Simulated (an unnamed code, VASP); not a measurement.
## Al37N36 (start site: Al_i (6-fold void)) in two plane-wave programs

Aim: how closely do two programs agree when they are given the same cell, functional and k mesh? Of the first pair: The structure shown is the start of the unnamed-code relaxation below; VASP solves that cell, so the two are compared at the walk's first step.

Method: plane waves, with VASP 6.6.1 beside it; r2SCAN, in the unnamed code.

### Step 1. The structure

The cell holds 73 atoms: 37 Al and 36 N. Its edges and angles: a = 9.320 Å, b = 9.320 Å, c = 9.957 Å, α = 90.0°, β = 90.0°, γ = 120.0°. It derives from AlN (AlN (P6_3mc)). Nearest the centre at fractional (0.667, 0.667, 0.345): Al37 at 0.05 Å, N70 at 2.00 Å, N54 at 2.01 Å, Al21 at 2.02 Å, N58 at 2.04 Å, Al17 at 2.04 Å, Al33 at 2.06 Å, Al30 at 2.36 Å. The cell carries charge +1.

Coordinates:

```
Al N
1.0
     9.32009    0.00000    0.00000
    -4.66004    8.07143    0.00000
     0.00000    0.00000    9.95712
Al N
37 36
Direct
  0.22247 0.10796 0.24563
  0.11497 0.22121 0.49681
  0.22054 0.10562 0.74750
  0.11442 0.22393 0.99536
  0.21664 0.44122 0.24746
  0.11041 0.54988 0.49939
  0.22756 0.44980 0.74921
  0.10689 0.55162 0.99634
  0.21746 0.77873 0.25039
  0.11446 0.89247 0.50343
  0.21883 0.77320 0.75283
  0.11023 0.89103 0.99526
  0.56126 0.11418 0.24765
  0.44040 0.21627 0.50057
  0.55729 0.10934 0.74546
  0.44216 0.21727 0.99659
  0.55474 0.44622 0.24506
  0.44591 0.55564 0.50444
  0.55373 0.44094 0.74546
  0.44057 0.54972 0.00104
  0.55149 0.77467 0.25325
  0.44077 0.88845 0.49577
  0.56158 0.78134 0.74855
  0.44909 0.89464 0.00048
  0.88344 0.10946 0.25177
  0.77275 0.21952 0.50253
  0.88992 0.11375 0.75414
  0.78100 0.22017 0.00218
  0.88853 0.44786 0.25331
  0.77541 0.55069 0.49649
  0.89344 0.45025 0.74878
  0.78163 0.55452 0.00239
  0.89345 0.78357 0.25046
  0.77847 0.89455 0.49999
  0.88762 0.77256 0.74720
  0.77342 0.88656 0.99604
  0.67263 0.67108 0.34483
  0.22316 0.11680 0.44127
  0.11116 0.22756 0.19105
  0.22070 0.10766 0.93623
  0.11615 0.22529 0.69327
  0.21802 0.44036 0.43721
  0.11663 0.55757 0.18823
  0.21799 0.44606 0.94152
  0.10513 0.55385 0.69092
  0.21754 0.77883 0.43952
  0.10506 0.88580 0.18932
  0.22438 0.78387 0.94008
  0.11414 0.88809 0.68659
  0.55591 0.10603 0.44136
  0.44556 0.22614 0.18658
  0.55231 0.10492 0.94042
  0.44968 0.22398 0.68783
  0.55700 0.44950 0.44311
  0.44761 0.55785 0.18613
  0.55312 0.44538 0.93624
  0.44780 0.55803 0.68625
  0.55065 0.77252 0.44197
  0.44522 0.88430 0.18865
  0.55080 0.77685 0.93748
  0.44544 0.88988 0.68546
  0.88400 0.10650 0.43808
  0.78190 0.22113 0.19270
  0.89108 0.11719 0.94099
  0.77187 0.21800 0.68947
  0.89445 0.44786 0.44253
  0.77923 0.55109 0.18990
  0.88383 0.44060 0.93778
  0.78327 0.55582 0.69029
  0.88774 0.77417 0.43636
  0.77904 0.89278 0.19425
  0.88540 0.77762 0.94427
  0.77836 0.89158 0.68593
```

### Step 2. The unnamed code: relaxation, r2SCAN

The unnamed code runs on its default PAW (the set named soft_2) files.

The two programs are compared at the cell with which this relaxation starts, whose forces are those of its first step.

Contents of input.yaml:

```yaml
crystal:
  lattice:
    - [3.10669606, 3.0e-08, 0.0]
    - [-1.55334806, 2.6904777, 0.0]
    - [0.0, 0.0, 4.97856035]
  atoms:
    - { symbol: Al, position: [0.66666667, 0.33333333, 0.49920451] }
    - { symbol: Al, position: [0.33333333, 0.66666667, 0.99920451] }
    - { symbol: "N", position: [0.66666667, 0.33333333, 0.88079549] }
    - { symbol: "N", position: [0.33333333, 0.66666667, 0.38079549] }
  supercell: [3, 3, 2]
  defects:
    - { interstitial: { symbol: Al, position: [0.666667, 0.666667, 0.345] } }
total_charge: 1
basis:
  ecutwfc: 500
  xc_grid: 2
hamiltonian:
  xc: r2scan
kpoints:
  mp_grid: { grid: [1, 1, 1], shift: [0.25, 0.25, 0.25] }
scf:
  occupations: { method: fixed }
  max_iter: 100
output:
  forces: true
  charged_corrections: { epsilon: [4.48, 4.48, 4.71], static_epsilon: [8.13, 8.13, 9.66] }
relax:
  f_tol: 0.02
  max_steps: 80
  random_displacement: { amplitude: 0.05, seed: 5672 }
checkpoint:
  write: "../qp1.relax.run"
  compress: false
  write_wavefunctions: true
  write_every: 100000
```

On the command line:

```bash
$ dft run input.yaml --threads 4 --pin off --max-ram 7536MiB --backend cpu --events-out ev --progress --plain --runs-dir out
```

Numbers of over 12 decimals in the logs are rounded to 6 here.

The log of the run:

```text
Engine: dft, aarch64-unknown-linux-gnu
Pseudopotentials: kind: paw
Pseudopotential: Al, paw, valence charge 3, recommended cutoff 500 eV (meta_gga), Al.paw
Pseudopotential: N, paw, valence charge 5, recommended cutoff 500 eV (meta_gga), N.paw
Functional definition: r2SCAN
  parameter k0 = 0.174
  parameter k1 = 0.065
  parameter a1 = 4.9479
  exchange = r2scan_x(k0 = k0, k1 = k1, a1 = a1)
  correlation = r2scan_c
Crystal: 73 atoms, lattice volume = 749.039 Å³
Basis set: ecut = 500 eV, 18913 PW (Γ), exchange–correlation on 144×144×150 points (8 copies of the dense FFT grid, shifted against one another)
Bands: 218, of which v1, the nominal top of the filled ones, is band 145 counted from 1 (144 counted from 0)
Symmetry: 1 space group operations
k-points: 1
Non-local potential: Al, projectors of the file, l = 0: 2, l = 1: 2, l = 2: 1
Non-local potential: N, projectors of the file, l = 0: 2, l = 1: 2, l = 2: 1
PAW form: soft (Blöchl's): semilocal exchange-correlation on the pseudo side does not see the compensation charge
PAW frozen core: Al, regenerated for the run's functional (the file was generated under x = pbe(κ = 0.804, μ = 0.219515), c = pbe(β = 0.066725))
PAW frozen core: N, regenerated for the run's functional (the file was generated under x = pbe(κ = 0.804, μ = 0.219515), c = pbe(β = 0.066725))
PAW one-centre angular grid: Al, 302 points (default); XC on 160 Gauss nodes
PAW one-centre angular grid: N, 302 points (default); XC on 160 Gauss nodes
Initial density: superposition of atomic densities (neutral atoms scaled as one to the charged cell's electrons: chi_scale 0, normalization atom), corrected by the library's trained network
Initial wavefunctions: pseudopotential atomic-orbital guess
Functional: x = r2scan, c = r2scan; τ floored in thin density (d = 2e-4 eV/Å³)
SCF iter   1: F=—  HF=-33959.557611 eV  |F-HF|=—  |Δ(HF+E_count)|=         —  Δρ=1.15e-2  dr2=1.73e0  dr2_τ=5.89e0  ethr=1.77e-3  ⟨swp⟩=5.0  Hψ=751  notcnv=0  defer=71
preconditioner: auto → Resta (q_TF=auto, 2.329 Å⁻¹)  ε∞=3.6  [insulator: Δε(μ)=1.748 eV  Ē_g=14.289 eV  n_scr=156 (ndim 8)  ℏωp=23.1 eV  f_vac=0.000  ε∞_Penn≈3.6]
SCF iter   2: F=—  HF=-33961.793300 eV  |F-HF|=—  |Δ(HF+E_count)|=    2.24e0  Δρ=6.58e-3  dr2=3.72e-1  dr2_τ=1.48e-2  ethr=5.95e-4  ⟨swp⟩=3.0  Hψ=376  notcnv=0  defer=71
SCF iter   3: F=—  HF=-33961.728902 eV  |F-HF|=—  |Δ(HF+E_count)|=   6.44e-2  Δρ=1.92e-3  dr2=2.40e-2  dr2_τ=5.08e-3  ethr=1.28e-4  ⟨swp⟩=3.0  Hψ=263  notcnv=0  defer=71
SCF iter   4: F=—  HF=-33961.726315 eV  |F-HF|=—  |Δ(HF+E_count)|=   2.59e-3  Δρ=7.77e-4  dr2=4.29e-3  dr2_τ=8.66e-4  ethr=8.28e-6  ⟨swp⟩=2.0  Hψ=365  notcnv=0  defer=71
SCF iter   5: F=—  HF=-33961.725337 eV  |F-HF|=—  |Δ(HF+E_count)|=   9.79e-4  Δρ=1.87e-4  dr2=2.23e-4  dr2_τ=2.33e-5  ethr=1.48e-6  ⟨swp⟩=2.0  Hψ=289  notcnv=0  defer=71
SCF iter   6: F=—  HF=-33961.725425 eV  |F-HF|=—  |Δ(HF+E_count)|=   8.88e-5  Δρ=4.77e-5  dr2=1.35e-5  dr2_τ=1.87e-6  ethr=7.69e-8  ⟨swp⟩=2.0  Hψ=295  notcnv=0  defer=71
SCF iter   7: F=-33961.725428 eV  HF=-33961.725429 eV  |F-HF|=1.13e-6  |Δ(HF+E_count)|=   3.43e-6  Δρ=1.98e-5  dr2=2.67e-6  dr2_τ=4.34e-7  ethr=3.45e-9  ⟨swp⟩=4.0  Hψ=513  notcnv=0
SCF 1 converged in 7 iterations: F = -33961.725428 eV  dr2 = 2.67e-6
  greatest PAW one-centre occupation: 0.802 electrons in one spin orbital (limit 2), on the N atom at site 42 (counted from 0), in its partial waves of l = 0
relax step   1: F+E_penalty+E_count = -33961.72542766 eV  Δ(F+E_penalty+E_count) = +0.000e0 eV  max|allowed force component| = 6.565e0 eV/Å  Δτ_max = 0.0000 Å  (7 SCF iters, dr2 threshold 1.00e-5 eV, accepted)
Initial density: handed on by an earlier stage of this run
Initial wavefunctions: those handed on with the density
iter 1 solved again at ethr=2.20e-4 eV; its pass at ethr=3.10e-3 eV (dr2=6.39e-1 eV) is discarded
SCF iter   1: F=—  HF=-33965.776866 eV  |F-HF|=—  |Δ(HF+E_count)|=         —  Δρ=8.09e-3  dr2=6.46e-1  dr2_τ=1.59e0  ethr=2.20e-4  ⟨swp⟩=1.0  Hψ=731  notcnv=0  defer=69
preconditioner: auto → Resta (q_TF=auto, 2.329 Å⁻¹)  ε∞=3.6  [insulator: Δε(μ)=1.019 eV  Ē_g=14.197 eV  n_scr=156 (ndim 8)  ℏωp=23.1 eV  f_vac=0.000  ε∞_Penn≈3.6]
SCF iter   2: F=—  HF=-33965.648605 eV  |F-HF|=—  |Δ(HF+E_count)|=   1.28e-1  Δρ=4.08e-3  dr2=1.42e-1  dr2_τ=5.01e-3  ethr=2.20e-4  ⟨swp⟩=2.0  Hψ=228  notcnv=0  defer=71
SCF iter   3: F=—  HF=-33965.623990 eV  |F-HF|=—  |Δ(HF+E_count)|=   2.46e-2  Δρ=1.37e-3  dr2=1.22e-2  dr2_τ=2.53e-3  ethr=4.90e-5  ⟨swp⟩=2.0  Hψ=260  notcnv=0  defer=71
SCF iter   4: F=—  HF=-33965.623162 eV  |F-HF|=—  |Δ(HF+E_count)|=   8.28e-4  Δρ=3.76e-4  dr2=9.03e-4  dr2_τ=7.23e-5  ethr=4.19e-6  ⟨swp⟩=2.0  Hψ=365  notcnv=0  defer=71
SCF iter   5: F=—  HF=-33965.623466 eV  |F-HF|=—  |Δ(HF+E_count)|=   3.04e-4  Δρ=9.72e-5  dr2=6.70e-5  dr2_τ=1.00e-5  ethr=3.11e-7  ⟨swp⟩=2.0  Hψ=292  notcnv=0  defer=71
[...]
--- Charged-cell corrections in eV (Makov–Payne, q = +1.000 e, ε = [8.130, 8.130, 9.660]) ---
  F (periodic)     = -33968.312467  (uncorrected; the corrections below are reported, never added to it)
  E_corr1          = +0.263119  (monopole, q²α_M/2ε̄L, of the cell on which ε is isotropic)
  F Makov-Payne    = -33968.049348  (F + E_corr1; no measured alignment; for a localised charge, not one spread in a band: unchecked)
  no potential alignment in this run, which stands beside a crystal: run the host's input off dft write-host-input, and read the two finished runs by dft place-levels (neither reads a slab, a wire or a sheet, whose cell leaves a vacuum)
--- Band table (eV) ---
  k-point 0: bands = [... 141 lower, 6.7915, 6.8321, 6.9706, 10.1731, 12.4521, 12.7042, 12.9752, 13.1495, ... 69 higher]
--- Relaxed structure (18 steps of the walk, 15 accepted, 0 SCFs on fresh bases) ---
  F+E_penalty+E_count = -33968.31246664 eV   max|allowed force component| = 8.585e-3 eV/Å
  atoms:
    - { symbol: Al, position: [0.226759, 0.116600, 0.247886] }
    - { symbol: Al, position: [0.110235, 0.220410, 0.497691] }
    - { symbol: N, position: [0.223325, 0.112047, 0.439394] }
    - { symbol: N, position: [0.110598, 0.221782, 0.190606] }
    - { symbol: Al, position: [0.220586, 0.109478, 0.749912] }
    - { symbol: Al, position: [0.109478, 0.221069, 1.000473] }
    - { symbol: N, position: [0.221063, 0.111551, 0.939396] }
    - { symbol: N, position: [0.110095, 0.220396, 0.687554] }
    - { symbol: Al, position: [0.221842, 0.444405, 0.245128] }
    - { symbol: Al, position: [0.110608, 0.554712, 0.495655] }
    - { symbol: N, position: [0.220374, 0.442322, 0.438961] }
    - { symbol: N, position: [0.111851, 0.556281, 0.192123] }
    - { symbol: Al, position: [0.211041, 0.438945, 0.753141] }
    - { symbol: Al, position: [0.110661, 0.555007, 1.002055] }
    - { symbol: N, position: [0.211318, 0.438740, 0.937103] }
    - { symbol: N, position: [0.111251, 0.555281, 0.685286] }
    - { symbol: Al, position: [0.222450, 0.778424, 0.247787] }
    - { symbol: Al, position: [0.111566, 0.888933, 0.496820] }
    - { symbol: N, position: [0.221533, 0.777112, 0.438399] }
    - { symbol: N, position: [0.114840, 0.892906, 0.190242] }
    - { symbol: Al, position: [0.221757, 0.776973, 0.747609] }
    - { symbol: Al, position: [0.113953, 0.891068, 0.999433] }
    - { symbol: N, position: [0.221552, 0.777245, 0.938738] }
    - { symbol: N, position: [0.111284, 0.888555, 0.686662] }
    - { symbol: Al, position: [0.556540, 0.116572, 0.247857] }
    - { symbol: Al, position: [0.444061, 0.221469, 0.505325] }
    - { symbol: N, position: [0.554686, 0.111890, 0.439148] }
    - { symbol: N, position: [0.448629, 0.230016, 0.186209] }
    - { symbol: Al, position: [0.555606, 0.109440, 0.749899] }
    - { symbol: Al, position: [0.443500, 0.220412, 0.994032] }
    - { symbol: N, position: [0.556675, 0.111526, 0.939425] }
    - { symbol: N, position: [0.441774, 0.216297, 0.695693] }
    - { symbol: Al, position: [0.566652, 0.465452, 0.190688] }
    - { symbol: Al, position: [0.419080, 0.544586, 0.527767] }
    - { symbol: N, position: [0.560289, 0.454559, 0.496946] }
    - { symbol: N, position: [0.426191, 0.556190, 0.164170] }
    - { symbol: Al, position: [0.554429, 0.442220, 0.744835] }
    - { symbol: Al, position: [0.435765, 0.556864, 0.979601] }
    - { symbol: N, position: [0.556224, 0.446238, 0.941226] }
    - { symbol: N, position: [0.436894, 0.556861, 0.709857] }
    - { symbol: Al, position: [0.552321, 0.773497, 0.230125] }
    - { symbol: Al, position: [0.443850, 0.888652, 0.496589] }
    - { symbol: N, position: [0.556310, 0.766570, 0.443070] }
    - { symbol: N, position: [0.445084, 0.892770, 0.190380] }
    - { symbol: Al, position: [0.555568, 0.783339, 0.752558] }
    - { symbol: Al, position: [0.443499, 0.891081, 0.999442] }
    - { symbol: N, position: [0.556920, 0.784438, 0.939068] }
    - { symbol: N, position: [0.444292, 0.888532, 0.686457] }
[...]
- { symbol: Al, position: [0.792116, 0.545106, 0.527587] }
    - { symbol: N, position: [0.888077, 0.442607, 0.438886] }
    - { symbol: N, position: [0.798186, 0.556978, 0.163650] }
    - { symbol: Al, position: [0.894459, 0.438846, 0.752904] }
    - { symbol: Al, position: [0.787993, 0.557190, 0.979190] }
    - { symbol: N, position: [0.893445, 0.438596, 0.936870] }
    - { symbol: N, position: [0.787153, 0.557015, 0.709812] }
    - { symbol: Al, position: [0.887736, 0.773519, 0.230365] }
    - { symbol: Al, position: [0.784346, 0.901904, 0.509143] }
    - { symbol: N, position: [0.876560, 0.767002, 0.443766] }
    - { symbol: N, position: [0.780382, 0.893749, 0.183648] }
    - { symbol: Al, position: [0.894353, 0.783489, 0.752436] }
    - { symbol: Al, position: [0.779196, 0.892002, 0.995043] }
    - { symbol: N, position: [0.893493, 0.784644, 0.938874] }
    - { symbol: N, position: [0.778104, 0.889391, 0.693467] }
    - { symbol: Al, position: [0.649877, 0.633559, 0.383575] }
```

Elapsed: 3.3 min, on 4 threads of Arm Neoverse V1, shared host; peak memory 1.6 GiB.

In the SCF lines HF is the Harris–Foulkes energy and dr2 the Hartree energy of the density residual, in eV; the loop may stop once dr2 is under the threshold and the program's other checks hold. Hψ counts applications of the Hamiltonian.

### Step 3. VASP: single point, r2SCAN, start cell, pair 1

The same cell, functional and mesh now go to VASP, with its own data sets.

Lines of VASP's logs that name or quote its potential files are left out.

Contents of INCAR:

```
SYSTEM = Al37N36
PREC = Accurate
ENCUT = 580
EDIFF = 1E-06
NELM = 120
ISMEAR = 0
SIGMA = 0.01
LREAL = Auto
ALGO = Normal
METAGGA = R2SCAN
LASPH = .TRUE.
NELECT = 290
NBANDS = 200
LORBIT = 11
LWAVE = .FALSE.
LCHARG = .FALSE.
ISIF = 2
ISYM = 0
GGA_COMPAT = .FALSE.
EFERMI = MIDGAP
LMIXTAU = .TRUE.
NCORE = 2
```

Contents of POSCAR:

```
Al37N36
1.0
    9.3200881827      0.0000000860      0.0000000000
   -4.6600441658      8.0714330888      0.0000000000
    0.0000000000      0.0000000000      9.9571207050
Al N
37 36
Direct
    0.2224713911      0.1079601319      0.2456305465
    0.1149716814      0.2212063175      0.4968062703
    0.2205369139      0.1056184164      0.7475034421
    0.1144186375      0.2239293779      0.9953567194
    0.2166446272      0.4412179277      0.2474561746
    0.1104080077      0.5498785583      0.4993940665
    0.2275647135      0.4497994273      0.7492144789
    0.1068939043      0.5516232300      0.9963441535
    0.2174613297      0.7787254026      0.2503878454
    0.1144631270      0.8924680303      0.5034309765
    0.2188325905      0.7732046977      0.7528283750
    0.1102309367      0.8910282612      0.9952573935
    0.5612586715      0.1141841779      0.2476529183
    0.4403999580      0.2162710070      0.5005728210
    0.5572870702      0.1093370833      0.7454621893
    0.4421591954      0.2172684755      0.9965925185
    0.5547438004      0.4462179036      0.2450612052
    0.4459121802      0.5556423391      0.5044431165
    0.5537315906      0.4409420128      0.7454608837
    0.4405746292      0.5497240593      0.0010419975
    0.5514878105      0.7746662685      0.2532526294
    0.4407740708      0.8884465600      0.4957729394
    0.5615796583      0.7813445125      0.7485532435
    0.4490896814      0.8946351759      0.0004777782
    0.8834424843      0.1094615930      0.2517732861
    0.7727521522      0.2195181344      0.5025327249
    0.8899184165      0.1137530242      0.7541359819
    0.7809996899      0.2201680808      0.0021762612
    0.8885255345      0.4478632089      0.2533132895
    0.7754126359      0.5506935242      0.4964913198
    0.8934409434      0.4502522518      0.7487831293
    0.7816291593      0.5545217167      0.0023941956
    0.8934509828      0.7835717466      0.2504551340
    0.7784743789      0.8945517919      0.4999906245
    0.8876236569      0.7725627971      0.7472008445
    0.7734211735      0.8865618850      0.9960351284
    0.6726346334      0.6710773518      0.3448320154
    0.2231612848      0.1168014367      0.4412672227
    0.1111583263      0.2275646679      0.1910524193
    0.2206971355      0.1076626631      0.9362303899
    0.1161510751      0.2252932001      0.6932714993
    0.2180214662      0.4403566185      0.4372103271
    0.1166339010      0.5575722354      0.1882326282
    0.2179914701      0.4460594471      0.9415212769
    0.1051306632      0.5538471225      0.6909220249
    0.2175423789      0.7788261282      0.4395223408
    0.1050606596      0.8858035385      0.1893219994
    0.2243756150      0.7838729394      0.9400764817
    0.1141433045      0.8880940858      0.6865904515
    0.5559111989      0.1060323418      0.4413590163
    0.4455613788      0.2261350545      0.1865849632
    0.5523145351      0.1049187850      0.9404236704
    0.4496761524      0.2239752150      0.6878329793
    0.5569991549      0.4495048044      0.4431097233
    0.4476060682      0.5578490105      0.1861313180
    0.5531179683      0.4453771608      0.9362437472
    0.4478046365      0.5580334882      0.6862457735
    0.5506465607      0.7725183228      0.4419749575
    0.4452246352      0.8842967393      0.1886463020
    0.5508009053      0.7768477894      0.9374779393
    0.4454397598      0.8898795149      0.6854630171
    0.8839956546      0.1065001611      0.4380786504
    0.7819012002      0.2211277617      0.1927033986
    0.8910818987      0.1171851285      0.9409880906
    0.7718670012      0.2180034096      0.6894704005
    0.8944515534      0.4478576336      0.4425269243
    0.7792304846      0.5510934532      0.1899041958
    0.8838273902      0.4406008059      0.9377764192
    0.7832668048      0.5558159107      0.6902933291
    0.8877426026      0.7741710617      0.4363616882
    0.7790403190      0.8927772619      0.1942544494
    0.8853974318      0.7776160509      0.9442716704
    0.7783636046      0.8915839175      0.6859329321
```

Contents of KPOINTS:

```
Points of the shifted mesh
1
Reciprocal
 0.2500000000  0.2500000000  0.2500000000 1
```

PAW data sets: Al and N (PBE family, release 64).

On the command line:

```bash
$ mpirun -np 8 vasp_std
```

The log of the run:

```text
[banner, memory and clock lines left out]
running    8 mpi-ranks, on    1 nodes
[...]
|                                                                             |
|               ----> ADVICE to this user running VASP <----                  |
|                                                                             |
|     You enforced a specific xc type in the INCAR file but a different       |
|     [... a line on the potential file left out ...]
|     I HOPE YOU KNOW WHAT YOU ARE DOING!                                     |
|                                                                             |

 LDA part: xc-table for (None), standard interpolation
 POSCAR, INCAR and KPOINTS ok, starting setup
[...]
entering main loop
       N       E                     dE             d eps       ncg     rms          rms(c)
DAV:   1     0.115600986831E+04    0.11560E+04   -0.14901E+05   400   0.149E+03
DAV:   2    -0.702319840084E+03   -0.18583E+04   -0.17799E+04   504   0.299E+02
DAV:   3    -0.846070211762E+03   -0.14375E+03   -0.14249E+03   480   0.897E+01
DAV:   4    -0.848422264816E+03   -0.23521E+01   -0.23438E+01   480   0.120E+01
DAV:   5    -0.848466444345E+03   -0.44180E-01   -0.44139E-01   488   0.155E+00BRMIX: very serious problems
 the old and the new charge density differ
 old charge density:   291.00000 new  290.00000
    0.535E+01
DAV:   6    -0.720661020850E+03    0.12781E+03   -0.28673E+02   472   0.324E+01    0.240E+01
DAV:   7    -0.694182557677E+03    0.26478E+02   -0.14198E+01   456   0.102E+01    0.136E+01
DAV:   8    -0.720080306776E+03   -0.25898E+02   -0.96090E+00   424   0.976E+00    0.769E+00
DAV:   9    -0.686617053965E+03    0.33463E+02   -0.93934E+00   416   0.814E+00    0.206E+00
[...]
DAV:  25    -0.693812361418E+03    0.26113E-05   -0.36320E-06   384   0.621E-03    0.186E-02
DAV:  26    -0.693812357790E+03    0.36280E-05   -0.43734E-06   416   0.536E-03    0.115E-02
DAV:  27    -0.693812357259E+03    0.53038E-06   -0.50462E-07   232   0.208E-03
   1 F= -.69381236E+03 E0= -.69381236E+03  d E =0.000000E+00
```

From OUTCAR (step 3):

```text
  FREE ENERGIE OF THE ION-ELECTRON SYSTEM (eV)
  ---------------------------------------------------
  free  energy   TOTEN  =      -693.8123572592 eV

  energy  without entropy=     -693.8123572592  energy(sigma->0) =     -693.81235726
```

The run ends at a pressure of 3.84 GPa, with forces up to 6.7 eV/Å.

(Continued in part 2 of 2.)

[Lines on the potential files, build, host, timing and source positions are cut from VASP's logs without a mark.]

[Logs are printed without paths, hosts, clocks, repeated set-up lines and the standing remarks that a program may print on its own settings, such as how far it seeks lower states.]

[Hosts, paths, dates, database ids (printed as entryN), source tags and the programs' standing remarks are cut or masked in the printed files.]

[VASP runs that did not converge can be left out without a line of their own.]
